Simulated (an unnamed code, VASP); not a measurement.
# Si2Ni in two plane-wave programs, part 2 of 2

One calculation is typed for both programs; each brings its own data sets. How far apart do they land? The cell is taken from a series of runs on this material, whose earlier steps may have relaxed, scaled, displaced or heated it; both programs get it as it stands.

VASP 6.6.1 and the unnamed code.

So far: Set-up; VASP: zone-centre phonons, PBEsol.

### Step 3. The unnamed code: zone-centre phonons, PBEsol

Level of this step: the unnamed code beside VASP: Kohn-Sham DFT, plane waves, PBEsol (unnamed code).

The unnamed code runs on its PAW soft_1 files.

The same cell, functional, mesh and smearing now go to the unnamed code, which takes its cutoff from its data sets.

Contents of input.yaml:

```yaml
crystal:
  lattice:
    - [-0.0314411051, 2.6903005296, 2.6903005296]
    - [2.6903005296, -0.0314411051, 2.6903005296]
    - [2.6903005296, 2.6903005296, -0.0314411051]
  atoms:
    - { symbol: Si, position: [0.2514170146, 0.2514170146, 0.2514170146] }
    - { symbol: Si, position: [0.7485829854, 0.7485829854, 0.7485829854] }
    - { symbol: Ni, position: [0.0, 0.0, 0.0] }
kpoints:
  mp_grid: { grid: [16, 16, 16] }
hamiltonian:
  xc: pbesol
  pseudopotentials: { kind: paw, paw: { folder: soft_1 }, xc_functional: pbe }
scf:
  occupations: { method: methfessel_paxton, width: 0.2 }
output:
  eigenvalues: true
phonons:
  method: dfpt
```

Launch:

```console
dft run input.yaml --threads 4 --pin off --max-ram 10240MiB --backend cpu --events-out ev --progress --plain --runs-dir out
```

Numbers of over 12 decimals in the logs are rounded to 6 here.

The program printed:

```text
Engine: dft, x86_64-unknown-linux-gnu
Pseudopotentials: kind: paw
Pseudopotential: Si, paw, valence charge 4, recommended cutoff 420 eV (normal), soft_1/Si.paw
Pseudopotential: Ni, paw, valence charge 18, recommended cutoff 420 eV (normal), soft_1/Ni.paw
Functional definition: PBEsol
  exchange = pbesol_x
  correlation = pbesol_c
Crystal: 3 atoms, lattice volume = 39.626 Å³
Basis set: ecut = 420 eV, 749 PW (Γ), exchange–correlation on 54×54×54 points (8 copies of the dense FFT grid, shifted against one another)
Bands: 17, of which v1, the nominal top of the filled ones, is band 13 counted from 1 (12 counted from 0)
Symmetry: 12 space group operations
k-points: 1098 of 4096 (irreducible under 2 space group operations, time reversal used)
Non-local potential: Si, projectors of the file, l = 0: 2, l = 1: 2, l = 2: 1
Non-local potential: Ni, projectors of the file, l = 0: 3, l = 1: 2, l = 2: 3, l = 3: 1
PAW form: soft (Blöchl's): semilocal exchange-correlation on the pseudo side does not see the compensation charge
PAW frozen core: Si, regenerated for the run's functional, and the local potential with it (the file was generated under x = pbe(κ = 0.804, μ = 0.219515), c = pbe(β = 0.066725))
PAW frozen core: Ni, regenerated for the run's functional, and the local potential with it (the file was generated under x = pbe(κ = 0.804, μ = 0.219515), c = pbe(β = 0.066725))
PAW one-centre angular grid: Si, 110 points (default); XC on 64 Gauss nodes
PAW one-centre angular grid: Ni, 590 points (default); XC on 64 Gauss nodes
Initial density: superposition of atomic densities (chi_scale 0.1, normalization cell, long waves kept (reshape's long-wave potential 0.00 eV rms))
Initial wavefunctions: pseudopotential atomic-orbital guess
Functional: x = pbesol(κ = 0.804, μ = 0.123457), c = pbesol(β = 0.046)
SCF iter   1: F=—  HF=-7050.193184 eV  |F-HF|=—  |Δ(HF+E_count)|=         —  Δρ=8.61e-2  dr2=3.89e0  ethr=3.10e-3  ⟨swp⟩=5.3  Hψ=94825  notcnv=0
preconditioner: auto → Kerker (q_TF=auto, 2.543 Å⁻¹)  [metal: Δε(μ)=0.014 eV  Ē_g=8.822 eV  σ=0.200 eV  W_gap=0.06  n_scr=14 (ndim 8)  ℏωp=25.0 eV  f_vac=0.000  D(μ)=0.77/eV (n_scr^D=0)]
SCF iter   2: F=—  HF=-7049.669005 eV  |F-HF|=—  |Δ(HF+E_count)|=   5.24e-1  S|Δr|=    0.00e0  Δρ=3.90e-2  dr2=1.09e0  ethr=3.10e-3  ⟨swp⟩=2.5  Hψ=34209  notcnv=0  defer=19
SCF iter   3: F=—  HF=-7049.356312 eV  |F-HF|=—  |Δ(HF+E_count)|=   3.13e-1  S|Δr|=    0.00e0  Δρ=2.36e-2  dr2=2.38e-1  ethr=3.10e-3  ⟨swp⟩=2.8  Hψ=36100  notcnv=0  defer=19
SCF iter   4: F=—  HF=-7049.320054 eV  |F-HF|=—  |Δ(HF+E_count)|=   3.63e-2  S|Δr|=    0.00e0  Δρ=9.93e-3  dr2=2.91e-2  ethr=9.16e-4  ⟨swp⟩=2.0  Hψ=31126  notcnv=0  defer=15
SCF iter   5: F=—  HF=-7049.319614 eV  |F-HF|=—  |Δ(HF+E_count)|=   4.40e-4  S|Δr|=    0.00e0  Δρ=4.89e-3  dr2=8.59e-3  ethr=1.12e-4  ⟨swp⟩=2.3  Hψ=25958  notcnv=0  defer=10
SCF iter   6: F=—  HF=-7049.319136 eV  |F-HF|=—  |Δ(HF+E_count)|=   4.78e-4  S|Δr|=    0.00e0  Δρ=2.39e-3  dr2=2.19e-3  ethr=3.31e-5  ⟨swp⟩=1.0  Hψ=18656  notcnv=0  defer=10
SCF iter   7: F=—  HF=-7049.318929 eV  |F-HF|=—  |Δ(HF+E_count)|=   2.08e-4  S|Δr|=    0.00e0  Δρ=3.83e-4  dr2=6.16e-5  ethr=8.42e-6  ⟨swp⟩=1.0  Hψ=18700  notcnv=0  defer=10
SCF iter   8: F=—  HF=-7049.318930 eV  |F-HF|=—  |Δ(HF+E_count)|=   1.05e-6  S|Δr|=    0.00e0  Δρ=3.08e-5  dr2=4.45e-7  ethr=2.37e-7  ⟨swp⟩=2.4  Hψ=27690  notcnv=0  defer=10
SCF iter   9: F=—  HF=-7049.318940 eV  |F-HF|=—  |Δ(HF+E_count)|=   1.08e-5  S|Δr|=    0.00e0  Δρ=7.02e-6  dr2=1.60e-8  ethr=1.71e-9  ⟨swp⟩=2.0  Hψ=27764  notcnv=0  defer=10
SCF iter  10: F=—  HF=-7049.318940 eV  |F-HF|=—  |Δ(HF+E_count)|=   1.77e-9  S|Δr|=    0.00e0  Δρ=8.34e-7  dr2=1.14e-10  ethr=6.16e-11  ⟨swp⟩=2.2  Hψ=29909  notcnv=0  defer=10
SCF iter  11: F=—  HF=-7049.318940 eV  |F-HF|=—  |Δ(HF+E_count)|=  8.00e-11  S|Δr|=    0.00e0  Δρ=2.44e-7  dr2=2.35e-11  ethr=1.00e-12  ⟨swp⟩=6.2  Hψ=93466  notcnv=0
SCF iter  12: F=-7049.318940 eV  HF=-7049.318940 eV  |F-HF|=0.00e0  |Δ(HF+E_count)|=  1.82e-12  S|Δr|=    0.00e0  Δρ=4.63e-8  dr2=5.66e-13  ethr=1.00e-12  ⟨swp⟩=5.2  Hψ=76502  notcnv=0
SCF 1 converged in 12 iterations: F = -7049.318940 eV  dr2 = 5.66e-13
  greatest PAW one-centre occupation: 1.000 electrons in one spin orbital (limit 2), on the Ni atom at site 2 (counted from 0), in its partial waves of l = 1
DFPT response loops at Γ: preconditioner auto → Kerker (q_TF=auto, 2.543 Å⁻¹) (partly filled bands, converged f_vac=0.000); β = 1.00, the filter's whole step (`scf.mixing.beta` (0.50) is not read by the response loops under this deck's `scf.mixing.preconditioner`; to damp them name `kerker` or `kerker_dos`, under which they read `scf.mixing.beta`, and type it under 1.00, their step now; both keys bind the ground state too); Broyden in place of MSR1
SCF converged after 12 iterations
Stability not checked: this state was not tested for a lower state beside it, because cold or Methfessel-Paxton smearing, or corrected tetrahedra, fill the levels in a way that the test cannot read (fill_not_monotonic; see scf.lower_state_search)
Free energy (F): -7049.318940 eV
Harris-Foulkes:  -7049.318940 eV  (|F-HF|=0.00e0)
Internal energy: -7049.318529 eV  (E = F + TS)
E sigma→0 (E₀):  -7049.318838 eV
Entropy (-TS):   -0.000411 eV (-0.137 meV/atom)
Fermi energy:    13.044378 eV
--- Per-component energies (eV) ---
  E_band       = -348.401874
  E_kinetic    = 429.180924
  E_local      = -4210.831157  (includes V_loc(G=0)·N_el)
  E_nonlocal   = -75.427949
  E_hartree    = 2174.998353
  E_xc         = -228.192084
  E_vxc        = -246.631246  (∫ρ·V_xc dr)
  E_paw        = -2614.194986  (= ΣΔE_a)
  E_vpaw       = -594.690229  (= ΣTr[D̂ρ^β])
  E_aug_tail   = 0.001019  (compensation charges beyond the density's cutoff)
  E_ewald      = -2525.113060
  E_core_change = 0.260411  (= ΣΔE_core)
  E_smearing   = -0.000411  (= −TS)
  E_closure    = -0.000000  (closes the sum)
  Σ components = -7049.318940   (vs F -7049.318940, Δ=0.00e0)
--- Band table (eV; the first three rows and the last of 1098) ---
  k-point 0: bands = [... 9 lower, 9.5541, 12.7221, 14.7152, 14.7152, 14.8856, 15.1757, 15.1757, 15.5222]
  k-point 1: bands = [... 9 lower, 9.5434, 12.6519, 13.9586, 14.3413, 14.5395, 15.5685, 15.8246, 16.1168]
  k-point 2: bands = [... 9 lower, 9.5166, 12.1245, 13.6094, 13.8329, 14.0765, 16.0017, 16.1138, 17.0391]
  k-point 1097: bands = [... 9 lower, 9.7486, 9.7486, 11.5294, 11.5294, 14.5770, 14.7513, 14.7513, 15.5324]
--- Phonons (Γ-DFPT): 2 representative perturbations + reference, on 1098 of 4096 k-points (Σ response iterations 6) ---
  k mesh reduced under 2 symmetry operations, with k and −k counted as one. Each operation leaves every solved perturbation unchanged. A smaller set is not used because it would not reduce the number of displacements times k-points to solve
  ASR residual: 1.486e-5 → 0.000e0 eV/Å²; symmetrization residual: 1.105e-6 eV/Å²
  ASR residual per site (eV/Å²): 5.28e-6 5.28e-6 1.49e-5
  Γ frequencies (cm⁻¹): 0.00 0.00 0.00 297.40 297.40 313.26 316.77 316.77 331.11
  non-analytic LO–TO correction: not included (Born effective charges unavailable; polar crystals: no LO–TO splitting at Γ)
```

The job ended after 2.9 min (4 threads of Intel Xeon at 2.50GHz (Skylake/Cascade Lake), shared host; peak memory 2.3 GiB).

The column dr2 measures how far the density is from self-consistency, as an energy; F and HF (Harris–Foulkes) agree once it is small.

### Step 4. Side by side

Known differences besides the potentials themselves: the data sets hold 26 valence electrons in the unnamed code (on its PAW soft_1 files) and 18 in VASP; the cutoff is 420 eV in the unnamed code and 600 eV in VASP; the unnamed code makes its cores anew for this functional, VASP keeps those of its PBE data sets. Total energies have different zeros and are not compared.

Both answers:

```tsv
quantity	unnamed code	VASP	difference
optical mode 1 to 2 (cm⁻¹)	297.4	297.9	-0.17 %
optical mode 3 (cm⁻¹)	313.3	313.8	-0.16 %
optical mode 4 to 5 (cm⁻¹)	316.8	316.2	+0.17 %
optical mode 6 (cm⁻¹)	331.1	330.2	+0.27 %
```

Modes are paired by rising frequency, not by their patterns, so a pair may set unlike modes beside each other; they are those without the splitting of longitudinal modes.

### Step 5. What came out

```
r.m.s. difference of the optical zone-centre modes, each program's sorted by frequency (zone-centre phonons, PBEsol) : 0.60 cm⁻¹
```

The r.m.s. difference of the optical zone-centre modes, each program's sorted by frequency is 0.60 cm⁻¹ (zone-centre phonons, PBEsol). The data sets hold unlike numbers of valence electrons (26 in the unnamed code and 18 in VASP), so part of the differences may come from the potentials. Such differences can come from data sets, numerical settings and the points named under the comparisons, not from the functional's error against experiment.

[Lines on the potential files, build, host, timing and source positions are cut from VASP's logs without a mark.]

[Logs are printed without paths, hosts, clocks, repeated set-up lines and the standing remarks that a program may print on its own settings, such as how far it seeks lower states.]

[Hosts, paths, dates, database ids (printed as entryN), source tags and the programs' standing remarks are cut or masked in the printed files.]

[VASP runs that did not converge can be left out without a line of their own.]
